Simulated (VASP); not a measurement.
# TiBeB: equation of state with PBE

TiBeB:

```
Ti B Be
1.0
     3.27824    0.00000    0.00000
    -1.63912    2.83904    0.00000
     0.00000    0.00000    3.14291
Ti B Be
1 1 1
Direct
  0.00000 0.00000 0.00000
  0.66667 0.33333 0.50000
  0.33333 0.66667 0.50000
```

The cell comes from a database or a generator and needn't be the stable form of this composition.

```
Program                : VASP 6.6.1
Task                   : equation of state
Functional             : PBE
Potentials or basis    : VASP PAW PBE potentials, release 64 (Ti_sv, B, Be)
Cutoff                 : 520 eV
k mesh                 : 9 × 9 × 8
Occupations            : fermi-dirac, width 0.05 eV
Spin                   : no spin polarisation
Further INCAR settings : ALGO = Normal; EDIFF = 1e-07; NBANDS = 16
```

```
Equilibrium volume                        : 9.76 Å³/atom
Bulk modulus at fixed shape and positions : 180 GPa
Pressure derivative of the bulk modulus   : 3.8
```

Energy against volume, from the lowest point:
| volume (Å³/atom) | energy (meV/atom) |
| --- | --- |
| 9.165 | 22.62 |
| 9.360 | 9.89 |
| 9.555 | 2.51 |
| 9.750 | 0.00 |
| 9.945 | 1.90 |
| 10.140 | 7.82 |
| 10.335 | 17.37 |

All runs of the series together: 2.8 min on 1 thread of Intel(R) Xeon(R) Platinum 8488C (Sapphire Rapids) (shared host).

Caveat: the cell was scaled at fixed shape and fractional positions, which overstates the stiffness of a crystal with free parameters, most of all of layers and chains.
